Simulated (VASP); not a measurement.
# La8In8HO24 (a cell with a defect) in VASP: notebook, part 2 of 2

VASP 6.6.1. The steps go on from the part before.

### 3 Single point, LDA

Input file INCAR:

```
PREC = Accurate ; ENCUT = 520
EDIFF = 1E-6 ; ISMEAR = 0
SIGMA = 0.01 ; LREAL = Auto
LASPH = T ; NELM = 100
ALGO = Normal ; ISIF = 2
LWAVE = F ; LCHARG = F
GGA = CA ; NELECT = 336.0
NBANDS = 194
```

Input file KPOINTS:

```
Automatic mesh
0
Gamma
  1 1 1
  0.25 0.25 0.25
```

Input file POSCAR:

```
La8In8HO24
1.0
    0.0000000000      8.1255218500      5.6516187200
    5.8948238100      0.0000000000      5.6516187200
    5.8948238100      8.1255218500      0.0000000000
La In O H
8 8 24 1
Direct
    0.1690098926      0.8601524215      0.0868590889
    0.6700776221      0.3456411099      0.5880473560
    0.3610279835      0.1677024826      0.3862404520
    0.8684182614      0.6278551815      0.8715438310
    0.1468727958      0.3349362460      0.1021137970
    0.6427650424      0.8409640298      0.6045728132
    0.3543352230      0.6445382466      0.3990099913
    0.8367305417      0.1559588589      0.9048161874
    0.2547176250      0.2477692094      0.7450251792
    0.7541298154      0.7363925318      0.2652375746
    0.2474428780      0.7492382994      0.7479000858
    0.7525888017      0.2419825377      0.2520882087
    0.0104113471     -0.0011120645      0.4945805876
    0.4949971600      0.5013064265     -0.0040795212
    0.0081518838      0.5015339501      0.4890576585
    0.5102100665      0.0014157425     -0.0124712044
    0.4116601993      0.2051860837      0.8358262006
    0.9159407153      0.7144695188      0.3377748230
    0.2218620316      0.9074499967      0.5311122527
    0.6960494202      0.3993333907      0.0540589559
    0.2809855046      0.5965597167      0.9611384090
    0.8014616391      0.0842346982      0.4529325017
    0.0878886956      0.3016559834      0.6602791283
    0.6307416338      0.7980001834      0.1237323696
    0.0294636423      0.1697886526      0.0287460344
    0.5285440310      0.6588168531      0.5371476451
    0.1728701414      0.5280113576      0.7624607999
    0.6668449809      0.0203584899      0.2738274019
    0.0336102108      0.2820298011      0.4079675815
    0.5291936531      0.7795920889      0.9115493805
    0.2891567222      0.5248168008      0.2731388552
    0.7842180906      0.0421920463      0.7632016607
    0.4731925055      0.3287931246      0.4638151281
    0.9441846435      0.8264087910      0.9639252953
    0.3259378265      0.9654744859      0.7371378946
    0.8327947479      0.4630663784      0.2383947905
    0.4826373106      0.2187233432      0.0756747688
    0.9995316333      0.7172292596      0.5654933872
    0.2326060653      0.9743957404      0.2149858639
    0.7255176182      0.4822606022      0.7187880174
    0.7910811907      0.8335903335      0.0197662997
```

Potentials or basis: VASP PAW LDA potentials, release 64 (La, In_d, O, H).

Run with:

```console
cat potpaw_LDA.64/La/POTCAR potpaw_LDA.64/In_d/POTCAR potpaw_LDA.64/O/POTCAR potpaw_LDA.64/H/POTCAR > POTCAR
mpirun -np 1 vasp_std > vasp.out
```

OUTCAR:

```text
PREC = Accurate
   ENCUT = 520
   EDIFF = 1E-6
   ISMEAR = 0
   LREAL = Auto
   LASPH = T
   NELM = 100
   ISIF = 2
   GGA = CA
   NELECT = 336.0

 ion  position               nearest neighbor table
   1  0.169  0.860  0.087-  18 2.34  39 2.34  25 2.39  21 2.45  35 2.59  30 2.65  14 3.27  16 3.37
                            11 3.40   9 3.40  15 3.54  10 3.61  13 3.81  12 3.82
   2  0.670  0.346  0.588-  17 2.34  26 2.40  40 2.44  22 2.45  36 2.59  29 2.68  32 2.69  13 3.28
                            12 3.31  10 3.34  15 3.42  16 3.47   9 3.60  14 3.82
   3  0.361  0.168  0.386-  19 2.36  28 2.37  37 2.38  23 2.53  33 2.60  31 2.63  15 3.28   9 3.30
                            12 3.38  14 3.38  13 3.55  11 3.64
   4  0.868  0.628  0.872-  38 2.28  41 2.28  20 2.28  27 2.32  24 2.52  34 2.69  13 3.47  14 3.48
                            16 3.49  11 3.51  12 3.56  15 3.59   9 3.66  10 3.73
   5  0.147  0.335  0.102-  21 2.35  29 2.36  36 2.37  17 2.46  25 2.63  39 2.67   9 3.31  16 3.33
                            13 3.40  12 3.41  14 3.53  11 3.58  10 3.82  15 3.84
   6  0.643  0.841  0.605-  22 2.34  30 2.35  35 2.39  18 2.46  40 2.66  26 2.67  10 3.21  15 3.37
                            14 3.41  11 3.44  12 3.51  13 3.64  16 3.80   9 3.80
   7  0.354  0.645  0.399-  31 2.37  33 2.38  19 2.44  24 2.53  38 2.62  27 2.67  11 3.32  13 3.33
                             9 3.46  15 3.47  10 3.53  16 3.58  12 3.83
   8  0.837  0.156  0.905-  23 2.32  32 2.37  20 2.39  34 2.44  37 2.61  28 2.74  14 3.28  12 3.33
                            16 3.39  15 3.56   9 3.59  10 3.64
   9  0.255  0.248  0.745-  33 2.13  17 2.13  27 2.15  35 2.15  23 2.15  25 2.15   3 3.30   5 3.31
                             1 3.40   7 3.46   8 3.59   2 3.60   4 3.66   6 3.80
  10  0.754  0.736  0.265-  41 2.05  18 2.08  26 2.10  36 2.13  28 2.15  34 2.21  24 2.23   6 3.21
                             2 3.34   7 3.53   1 3.61   8 3.64   4 3.73   5 3.82  15 3.88
  11  0.247  0.749  0.748-  27 2.13  35 2.13  19 2.14  21 2.15  26 2.15  34 2.26   7 3.32   1 3.40
                             6 3.44   4 3.51   5 3.58   3 3.64  13 3.99
  12  0.753  0.242  0.252-  22 2.14  25 2.14  33 2.14  20 2.16  28 2.16  36 2.16   2 3.31   8 3.33
                             3 3.38   5 3.41   6 3.51   4 3.56   1 3.82   7 3.83
  13  0.010  0.999  0.495-  38 2.12  32 2.14  29 2.15  19 2.15  39 2.16  22 2.17   2 3.28   7 3.33
                             5 3.40   4 3.47   3 3.55   6 3.64   1 3.81  11 3.99
  14  0.495  0.501  0.996-  37 2.12  31 2.13  30 2.14  40 2.15  21 2.16  20 2.19   1 3.27   8 3.28
                             3 3.38   6 3.41   4 3.48   5 3.53   2 3.82  15 4.00
[... 264 lines left out ...]

 Free energy of the ion-electron system (eV)
  ---------------------------------------------------
  ext. energy  EPLUGINS =         0.00000000
  ---------------------------------------------------
  free energy    TOTEN  =      -323.18701399 eV

  energy without entropy =     -323.18701399  energy(sigma->0) =     -323.18701399

 E-fermi :   6.4863     XC(G=0): -11.6894

 val. band max:        6.3593521812   @ k =   0.0000  -0.2500   0.0000
 cond. band min:       9.7959944374   @ k =   0.0000   0.0000  -0.2500
 fundamental gap:      3.4366422562
 Fermi energy:         6.4863105847

 k-point     1 :       0.2500    0.2500    0.2500
  band No.  band energies     occupation
      1     -23.2626      2.00000
      2     -23.1572      2.00000
      3     -23.0680      2.00000
      4     -23.0527      2.00000
      5     -23.0088      2.00000
      6     -22.9774      2.00000
[... 721 lines left out ...]
    179      11.3781      0.00000
    180      11.4027      0.00000
 [bands above 180 left out]

------------------------ aborting loop because EDIFF is reached ----------------------------------------

  FORCE on cell =-STRESS in cart. coord.  units (eV):
  Direction    XX          YY          ZZ          XY          YZ          ZX
  --------------------------------------------------------------------------------------
  -------------------------------------------------------------------------------------
  Total       -7.9309331     -6.0200834     -6.1806989      2.4926544     -2.1899596      1.7522113
  in kB      -23.4698289    -17.8150952    -18.2904010      7.3764551     -6.4806974      5.1852788
  external PRESSURE =     -19.8584417 kB  Pullay stress =       0.0000000 kB

 VOLUME and BASIS-vectors are now :
 -----------------------------------------------------------------------------
  energy-cutoff  :      520.00
  volume of cell :      541.41
      direct lattice vectors                 reciprocal lattice vectors
     0.000000000  8.125521850  5.651618720    -0.084820177  0.061534509  0.088470229
     5.894823810  0.000000000  5.651618720     0.084820177 -0.061534509  0.088470229
     5.894823810  8.125521850  0.000000000     0.084820177  0.061534509 -0.088470229

 POSITION                                       TOTAL-FORCE (eV/Angst)
 -----------------------------------------------------------------------------------
      5.58247      2.07907      5.81643        -0.000210      0.027559      0.023703
      5.50393     10.22292      5.74046         0.040760      0.039562     -0.001016
      3.26540      6.07195      2.98818        -0.003612     -0.001104     -0.016528
      8.83869     14.13810      8.45637        -0.008328      0.007400     -0.018019
      2.57633      2.02315      2.72300        -0.016978      0.017015      0.035451
      8.52119     10.13527      8.38547        -0.009818      0.014339      0.015858
[... 33 lines left out ...]
      7.07997     11.73574      6.82590        -0.011722     -0.042064     -0.030440
      5.03039      6.58856      9.18202        -0.003327     -0.051056      0.003398
 -----------------------------------------------------------------------------------
    total drift:                                0.001067      0.002389     -0.029567

  FREE ENERGIE OF THE ION-ELECTRON SYSTEM (eV)
  ---------------------------------------------------
  free  energy   TOTEN  =      -323.1870139872 eV

  energy  without entropy=     -323.1870139872  energy(sigma->0) =     -323.18701399
```

OSZICAR:

```text
N       E                     dE             d eps       ncg     rms          rms(c)
DAV:   1     0.567070074829E+04    0.56707E+04   -0.12540E+05  1592   0.281E+03
DAV:   2     0.214468478905E+04   -0.35260E+04   -0.33265E+04  1584   0.795E+02
[... 11 lines left out ...]
DAV:  14    -0.323186997702E+03   -0.89773E-04   -0.17912E-03  3088   0.180E-01    0.423E-02
DAV:  15    -0.323187002111E+03   -0.44089E-05   -0.54560E-04  2992   0.106E-01    0.406E-02
DAV:  16    -0.323187015534E+03   -0.13423E-04   -0.17216E-04  3056   0.518E-02    0.172E-02
DAV:  17    -0.323187014810E+03    0.72386E-06   -0.37644E-05  3104   0.259E-02    0.112E-02
DAV:  18    -0.323187013908E+03    0.90167E-06   -0.29095E-05  2584   0.188E-02    0.608E-03
DAV:  19    -0.323187013987E+03   -0.78959E-07   -0.35216E-06  1296   0.119E-02
   1 F= -.32318701E+03 E0= -.32318701E+03  d E =-.140568E-72
```

stdout:

```text
POSCAR found type information on POSCAR LaInO H
 POSCAR found :  4 types and      41 ions
 scaLAPACK will be used
 LDA part: xc-table for (Slater(with rela. corr.)+CA(PZ))
 , standard interpolation
 POSCAR, INCAR and KPOINTS ok, starting setup
 FFT: planning ... GRIDC
 FFT: planning ... GRID_SOFT
 FFT: planning ... GRID
 WAVECAR not read
 entering main loop
 the old and the new charge density differ
 old charge density:   337.00000 new  336.00000
    0.392E+01
```

Run time: 26 min. Hardware: 1 thread of Intel Xeon Platinum 8488C (Sapphire Rapids), shared host; peak memory 0.76 GiB.

What came out:

- Free energy: -323.1870 eV
- Largest force: 0.080 eV/Å

Forces in eV/Å, atoms in the order of the input:
```
La   0.000  0.028  0.024
La   0.041  0.040 -0.001
La  -0.004 -0.001 -0.017
La  -0.008  0.007 -0.018
La  -0.017  0.017  0.035
La  -0.010  0.014  0.016
La  -0.015 -0.007 -0.013
La  -0.001 -0.011 -0.006
In  -0.012  0.012 -0.006
In  -0.007 -0.006  0.013
In   0.025 -0.010 -0.010
In  -0.006 -0.003 -0.012
In   0.016  0.005  0.001
In   0.012  0.016  0.003
In  -0.003  0.008 -0.012
In  -0.017  0.008  0.004
O   -0.003 -0.010  0.001
O   -0.007  0.005  0.000
O   -0.006  0.005  0.058
O    0.010 -0.026  0.045
O    0.017  0.007 -0.054
O    0.014  0.001 -0.033
O    0.004 -0.005  0.003
O    0.014 -0.005 -0.046
O   -0.017  0.049 -0.019
O   -0.026  0.051 -0.013
O    0.020 -0.005  0.034
O    0.015  0.011  0.051
O   -0.001  0.015  0.005
O    0.011  0.018  0.015
O    0.009  0.048  0.051
O    0.001  0.040  0.048
O    0.018 -0.062  0.024
O   -0.027 -0.001  0.032
O    0.010 -0.033 -0.034
O   -0.031 -0.036 -0.033
O    0.000 -0.013 -0.024
O   -0.012 -0.019 -0.031
O    0.009 -0.058 -0.054
O   -0.012 -0.042 -0.030
H   -0.003 -0.051  0.003
```

Caveat: the cell carries a net charge on a neutralising background, which shifts energy and pressure; the cell is charged against a uniform background, so pressure and absolute levels hang on convention; spin-orbit coupling is left out, which moves the levels of the heavy elements.
